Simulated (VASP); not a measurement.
# GdOF (P4/nmm) in VASP: single point with RPBE

Aim: the single point of GdOF with RPBE.

Program: VASP 6.6.1. These are calculated values, not measurements. Logs are shortened: lines on timing, memory, paths and dates and some standing lists are left out, and cuts for length are marked.

## (1) The crystal as given

It takes space group P4/nmm (No. 129, tetragonal). Conventional cell: a = 3.895 Å, b = 3.895 Å, c = 5.550 Å, α = 90.00°, β = 90.00°, γ = 90.00°. Around Gd (site symmetry 4mm) lie 4 O at 2.28 Å and 4 F at 2.51 Å. F (site symmetry -4m2) has 4 Gd at 2.51 Å and 4 F at 2.75 Å and 2 O at 2.78 Å as nearest neighbours. Around O (site symmetry -4m2) lie 4 Gd at 2.28 Å.

The cell comes from a database or a generator and needn't be the stable form of this composition.

## (2) Single point, RPBE, collinear spin, ferromagnetic start

INCAR reads:

```
SYSTEM = GdOF
ALGO     = Normal         ! electronic algorithm
EDIFF    = 1E-6           ! SCF threshold, eV
ENCUT    = 520            ! plane-wave cutoff, eV
GGA      = RP             ! functional
ISIF     = 2              ! what is computed and relaxed
ISMEAR   = 0              ! smearing method
ISPIN    = 2              ! spin polarisation
LASPH    = .True.         ! aspherical terms in the spheres
LCHARG   = .False.        ! write CHGCAR
LMAXMIX  = 6              ! l up to which the mixer works
LORBIT   = 11             ! projections on sites
LREAL    = .False.        ! projectors in reciprocal space
LWAVE    = .False.        ! write WAVECAR
MAGMOM   = 7 7 0 0 0 0    ! initial moments
NBANDS   = 44             ! bands
NELM     = 100            ! most SCF steps
PREC     = Accurate       ! precision mode
SIGMA    = 0.05           ! smearing width, eV
```

KPOINTS reads:

```
k-points
0
Gamma
  7 7 5
  0 0 0
```

POSCAR reads:

```
GdOF
1.0
    3.8948798450      0.0000000000      0.0000000000
    0.0000000000      3.8948798450      0.0000000000
    0.0000000000      0.0000000000      5.5503382400
Gd F O
2 2 2
Direct
    0.5000000000      0.0000000000      0.2865904500
    0.0000000000      0.5000000000      0.7134095500
    0.5000000000      0.5000000000      0.0000000000
    0.0000000000      0.0000000000      0.0000000000
    0.5000000000      0.5000000000      0.5000000000
    0.0000000000      0.0000000000      0.5000000000
```

Potentials or basis: VASP PAW PBE potentials, release 64 (Gd, F, O).

Launch:

```bash
$ cat potpaw_PBE.64/Gd/POTCAR potpaw_PBE.64/F/POTCAR potpaw_PBE.64/O/POTCAR > POTCAR
$ mpirun -np 1 vasp_std > vasp.out
```

OUTCAR:

```text
SYSTEM = GdOF
   EDIFF = 1E-6
   ENCUT = 520
   GGA = RP
   ISIF = 2
   ISMEAR = 0
   ISPIN = 2
   LASPH = .True.
   LORBIT = 11
   LREAL = .False.
   NELM = 100
   PREC = Accurate

 ion  position               nearest neighbor table
   1  0.500  0.000  0.287-   5 2.28   6 2.28   5 2.28   6 2.28   3 2.51   3 2.51   4 2.51   4 2.51

   2  0.000  0.500  0.713-   5 2.28   6 2.28   6 2.28   5 2.28   4 2.51   3 2.51   3 2.51   4 2.51

   3  0.500  0.500  0.000-   1 2.51   2 2.51   1 2.51   2 2.51
   4  0.000  0.000  0.000-   1 2.51   2 2.51   2 2.51   1 2.51
   5  0.500  0.500  0.500-   1 2.28   2 2.28   1 2.28   2 2.28
   6  0.000  0.000  0.500-   1 2.28   2 2.28   2 2.28   1 2.28

  LATTYP: Found a simple tetragonal cell.
 ALAT       =     3.8948798450
 C/A-ratio  =     1.4250345225

  Lattice vectors:

 A1 = (   3.8948798450,   0.0000000000,   0.0000000000)
 A2 = (   0.0000000000,   3.8948798450,   0.0000000000)
 A3 = (   0.0000000000,   0.0000000000,   5.5503382400)

Analysis of symmetry for initial positions (statically):
=====================================================================
 Subroutine PRICEL returns:
 Original cell was already a primitive cell.

 Routine SETGRP: Setting up the symmetry group for a
 simple tetragonal supercell.

 Subroutine GETGRP returns: Found 16 space group operations
 (whereof  8 operations were pure point group operations)
 out of a pool of 16 trial point group operations.

The static configuration has the point symmetry D_2d.
 The point group associated with its full space group is D_4h.

Analysis of symmetry for dynamics (positions and initial velocities):
=====================================================================
 Subroutine PRICEL returns:
 Original cell was already a primitive cell.

 Routine SETGRP: Setting up the symmetry group for a
 simple tetragonal supercell.

 Subroutine GETGRP returns: Found 16 space group operations
 (whereof  8 operations were pure point group operations)
 out of a pool of 16 trial point group operations.

The dynamic configuration has the point symmetry D_2d.
 The point group associated with its full space group is D_4h.

Analysis of structural, dynamic, and magnetic symmetry:
=====================================================================
 Subroutine PRICEL returns:
 Original cell was already a primitive cell.

 Routine SETGRP: Setting up the symmetry group for a
 simple tetragonal supercell.

 Subroutine GETGRP returns: Found 16 space group operations
 (whereof  8 operations were pure point group operations)
 out of a pool of 16 trial point group operations.

The overall configuration has the point symmetry D_2d.
 The point group associated with its full space group is D_4h.

 Subroutine INISYM returns: Found 16 space group operations
 (whereof  8 operations are pure point group operations),
 and found     1 'primitive' translations

----------------------------------------------------------------------------------------

                                     Primitive cell

  volume of cell :      84.1991

  direct lattice vectors                    reciprocal lattice vectors
     3.894879845  0.000000000  0.000000000     0.256747330  0.000000000  0.000000000
     0.000000000  3.894879845  0.000000000     0.000000000  0.256747330  0.000000000
     0.000000000  0.000000000  5.550338240     0.000000000  0.000000000  0.180169200

  length of vectors
     3.894879845  3.894879845  5.550338240     0.256747330  0.256747330  0.180169200

  position of ions in fractional coordinates (direct lattice)
     0.500000000  0.000000000  0.286590450
     0.000000000  0.500000000  0.713409550
     0.500000000  0.500000000  0.000000000
     0.000000000  0.000000000  0.000000000
     0.500000000  0.500000000  0.500000000
     0.000000000  0.000000000  0.500000000

  ion indices of the primitive-cell ions
   primitive index   ion index
                 1           1
                 2           2
                 3           3
                 4           4
[... 55 lines left out ...]
 [... further k-points ...]
   k-points           NKPTS =     30   k-points in BZ     NKDIM =     30   number of bands    NBANDS=     44
   number of dos      NEDOS =    301   number of ions     NIONS =      6
   total plane-waves  NPLWV =  37800
   dimension x,y,z NGX =    30 NGY =   30 NGZ =   42
   dimension x,y,z NGXF=    60 NGYF=   60 NGZF=   84
   ions per type =               2   2   2
   NGX,Y,Z   is equivalent  to a cutoff of  12.80, 12.80, 12.58 a.u.
   NGXF,Y,Z  is equivalent  to a cutoff of  25.61, 25.61, 25.16 a.u.
 SYSTEM =  GdOF
   PREC   = accura    normal or accurate (medium, high low for compatibility)
   ISTART =      0    job   : 0-new  1-cont  2-samecut
   ICHARG =      2    charge: 1-file 2-atom 10-const
   ISPIN  =      2    spin polarized calculation?
   LNONCOLLINEAR =      F non collinear calculations
   LSORBIT =      F    spin-orbit coupling
   LASPH  =      T    aspherical Exc in radial PAW
   ENCUT  =  520.0 eV  38.22 Ry    6.18 a.u.   7.24  7.24 10.32*2*pi/ulx,y,z
   NELM   =    100;   NELMIN=  2; NELMDL= -5     # of ELM steps
   EDIFF  = 0.1E-05   stopping-criterion for ELM
   LREAL  =      F    real-space projection
   EDIFFG = 0.1E-04   stopping-criterion for IOM
   NSW    =      0    number of steps for IOM
   IBRION =     -1    ionic relax: 0-MD 1-quasi-New 2-CG
   NFREE  =      0    steps in history (QN), initial steepest desc. (CG)
   ISIF   =      2    stress and relaxation
   ISYM   =      2    0-nonsym 1-usesym 2-fastsym
   POTIM  = 0.5000    time-step for ionic-motion
   TEBEG  =    0.0;   TEEND  =   0.0 temperature during run
   PSTRESS=    0.0 pullay stress
   NELECT =      62.0000    total number of electrons
   NUPDOWN=      -1.0000    fix difference up-down
   EMIN   =  10.00;   EMAX   =-10.00  energy-range for DOS
   EFERMI =   0.00;   METHOD = LEGACY
   ISMEAR =     0;   SIGMA  =   0.05  broadening in eV -4-tet -1-fermi 0-gaus
   EFERMI_NEDOS =   21; number of points for ismear=-14 and -15
   IALGO  =     38    algorithm
   IMIX   =      4    mixing-type and parameters
     AMIX     =   0.40;   BMIX     =  1.00
     AMIX_MAG =   1.60;   BMIX_MAG =  1.00
  volume/ion in A,a.u.               =      14.03        94.70
  Fermi-wavevector in a.u.,A,eV,Ry     =   1.478324  2.793627 29.734729  2.185441
  Thomas-Fermi vector in A             =   2.592619
   LORBIT       =     11    0 simple, 1 ext, 2 COOP (PROOUT), +10 PAW based schemes
   GGA     = RP    functional components
   LHFCALC =     F    Hartree Fock is set to
   AEXX    =    0.0000 exact exchange contribution
   IVDW    =     0    specifies the selected vdW correction
   LEPSILON=     F    determine dielectric tensor
   LRPA    =     F    only Hartree local field effects (RPA)
 spin polarized calculation
 Gauss-broadening in eV      SIGMA  =   0.05
  energy-cutoff  :      520.00
  volume of cell :       84.20
 maximum number of plane-waves:      2286
 NGX is ok and might be reduce to    30
   NGX = 15   NGY = 15   NGZ = 21

 number of electron      62.0000016 magnetization      14.0000030

 Free energy of the ion-electron system (eV)
  ---------------------------------------------------
  ext. energy  EPLUGINS =         0.00000000
  ---------------------------------------------------
  free energy    TOTEN  =       -57.77649539 eV

  energy without entropy =      -57.77649539  energy(sigma->0) =      -57.77649539

 E-fermi :   2.1878     XC(G=0): -10.3290

 val. band max:        1.8444467675   @ k =   0.2857   0.2857   0.0000
 cond. band min:       5.1352022612   @ k =   0.4286   0.0000   0.4000
 fundamental gap:      3.2907554938
 Fermi energy:         2.1878389835

 spin component 1

 k-point     1 :       0.0000    0.0000    0.0000
  band No.  band energies     occupation
      1     -40.7824      1.00000
      2     -40.7215      1.00000
      3     -21.1594      1.00000
      4     -20.3064      1.00000
      5     -18.5484      1.00000
      6     -18.2184      1.00000
[... 1093 lines left out ...]
     42       8.2424      0.00000
     43       8.6956      0.00000

 [... further k-points ...]

 spin component 2

 k-point     1 :       0.0000    0.0000    0.0000
  band No.  band energies     occupation
      1     -37.6298      1.00000
      2     -37.5437      1.00000
      3     -20.9934      1.00000
      4     -20.2962      1.00000
      5     -17.1694      1.00000
      6     -16.1202      1.00000
[... 1093 lines left out ...]
     42       9.1152      0.00000
     43       9.3514      0.00000

 [... further k-points ...]

 [bands above 43 left out]

------------------------ aborting loop because EDIFF is reached ----------------------------------------

  FORCE on cell =-STRESS in cart. coord.  units (eV):
  Direction    XX          YY          ZZ          XY          YZ          ZX
  --------------------------------------------------------------------------------------
  -------------------------------------------------------------------------------------
  Total        3.6811132      3.6811132      3.8134630      0.0000000      0.0000000      0.0000000
  in kB       70.0458132     70.0458132     72.5642208      0.0000000      0.0000000      0.0000000
  external PRESSURE =      70.8852824 kB  Pullay stress =       0.0000000 kB

 VOLUME and BASIS-vectors are now :
 -----------------------------------------------------------------------------
  energy-cutoff  :      520.00
  volume of cell :       84.20
      direct lattice vectors                 reciprocal lattice vectors
     3.894879845  0.000000000  0.000000000     0.256747330  0.000000000  0.000000000
     0.000000000  3.894879845  0.000000000     0.000000000  0.256747330  0.000000000
     0.000000000  0.000000000  5.550338240     0.000000000  0.000000000  0.180169200

 POSITION                                       TOTAL-FORCE (eV/Angst)
 -----------------------------------------------------------------------------------
      1.94744      0.00000      1.59067        -0.000000     -0.000000      0.072654
      0.00000      1.94744      3.95966         0.000000      0.000000     -0.072654
      1.94744      1.94744      0.00000        -0.000000     -0.000000      0.000000
      0.00000      0.00000      0.00000         0.000000      0.000000      0.000000
      1.94744      1.94744      2.77517         0.000000      0.000000      0.000000
      0.00000      0.00000      2.77517         0.000000     -0.000000      0.000000
 -----------------------------------------------------------------------------------
    total drift:                                0.000000      0.000000     -0.000000

  FREE ENERGIE OF THE ION-ELECTRON SYSTEM (eV)
  ---------------------------------------------------
  free  energy   TOTEN  =       -57.7764953920 eV

  energy  without entropy=      -57.7764953920  energy(sigma->0) =      -57.77649539

 total charge

# of ion       s       p       d       f       tot
--------------------------------------------------
    1        2.025   5.673   0.442   7.047  15.187
    2        2.025   5.673   0.442   7.047  15.187
    3        1.740   4.389   0.000   0.000   6.129
    4        1.740   4.389   0.000   0.000   6.129
    5        1.567   3.515   0.000   0.000   5.082
    6        1.567   3.515   0.000   0.000   5.082
--------------------------------------------------
tot         10.662  27.155   0.884  14.093  52.794

 magnetization (x)

# of ion       s       p       d       f       tot
--------------------------------------------------
    1       -0.008  -0.093   0.036   6.834   6.768
    2       -0.008  -0.093   0.036   6.834   6.768
    3        0.000   0.004   0.000   0.000   0.005
    4        0.000   0.004   0.000   0.000   0.005
    5       -0.001   0.014   0.000   0.000   0.012
    6       -0.001   0.014   0.000   0.000   0.012
--------------------------------------------------
tot         -0.018  -0.150   0.071  13.668  13.570
```

It took 7.4 min on 1 thread of AMD EPYC 9R14 (Zen 4), shared host; peak memory 0.31 GiB.

What came out:

```yaml
Free_energy: -57.7765 eV
Pressure: 7.1 GPa
Largest_force: 0.073 eV/Å
Band_gap_on_the_k_mesh: 3.29 eV, indirect (least direct gap 3.33 eV)
Net_moment: 14.00 μB per cell
Site_moments: Gd +6.77; F +0.01; O +0.01 μB
Valence_electrons_inside_the_program's_atomic_spheres: Gd 15.19; F 6.13; O 5.08
```

Forces in eV/Å, atoms in the order of the input:
```
Gd   0.000  0.000  0.073
Gd   0.000  0.000 -0.073
F    0.000  0.000  0.000
F    0.000  0.000  0.000
O    0.000  0.000  0.000
O    0.000  0.000  0.000
```

Caveat: the PAW data sets were made with another functional, which shifts forces and pressure a little; spin-orbit coupling is left out, which moves the levels of the heavy elements; an odd mesh through Γ misses points on the zone boundary, where band edges often lie; without U or exact exchange the f levels are misplaced, which can shift volumes.
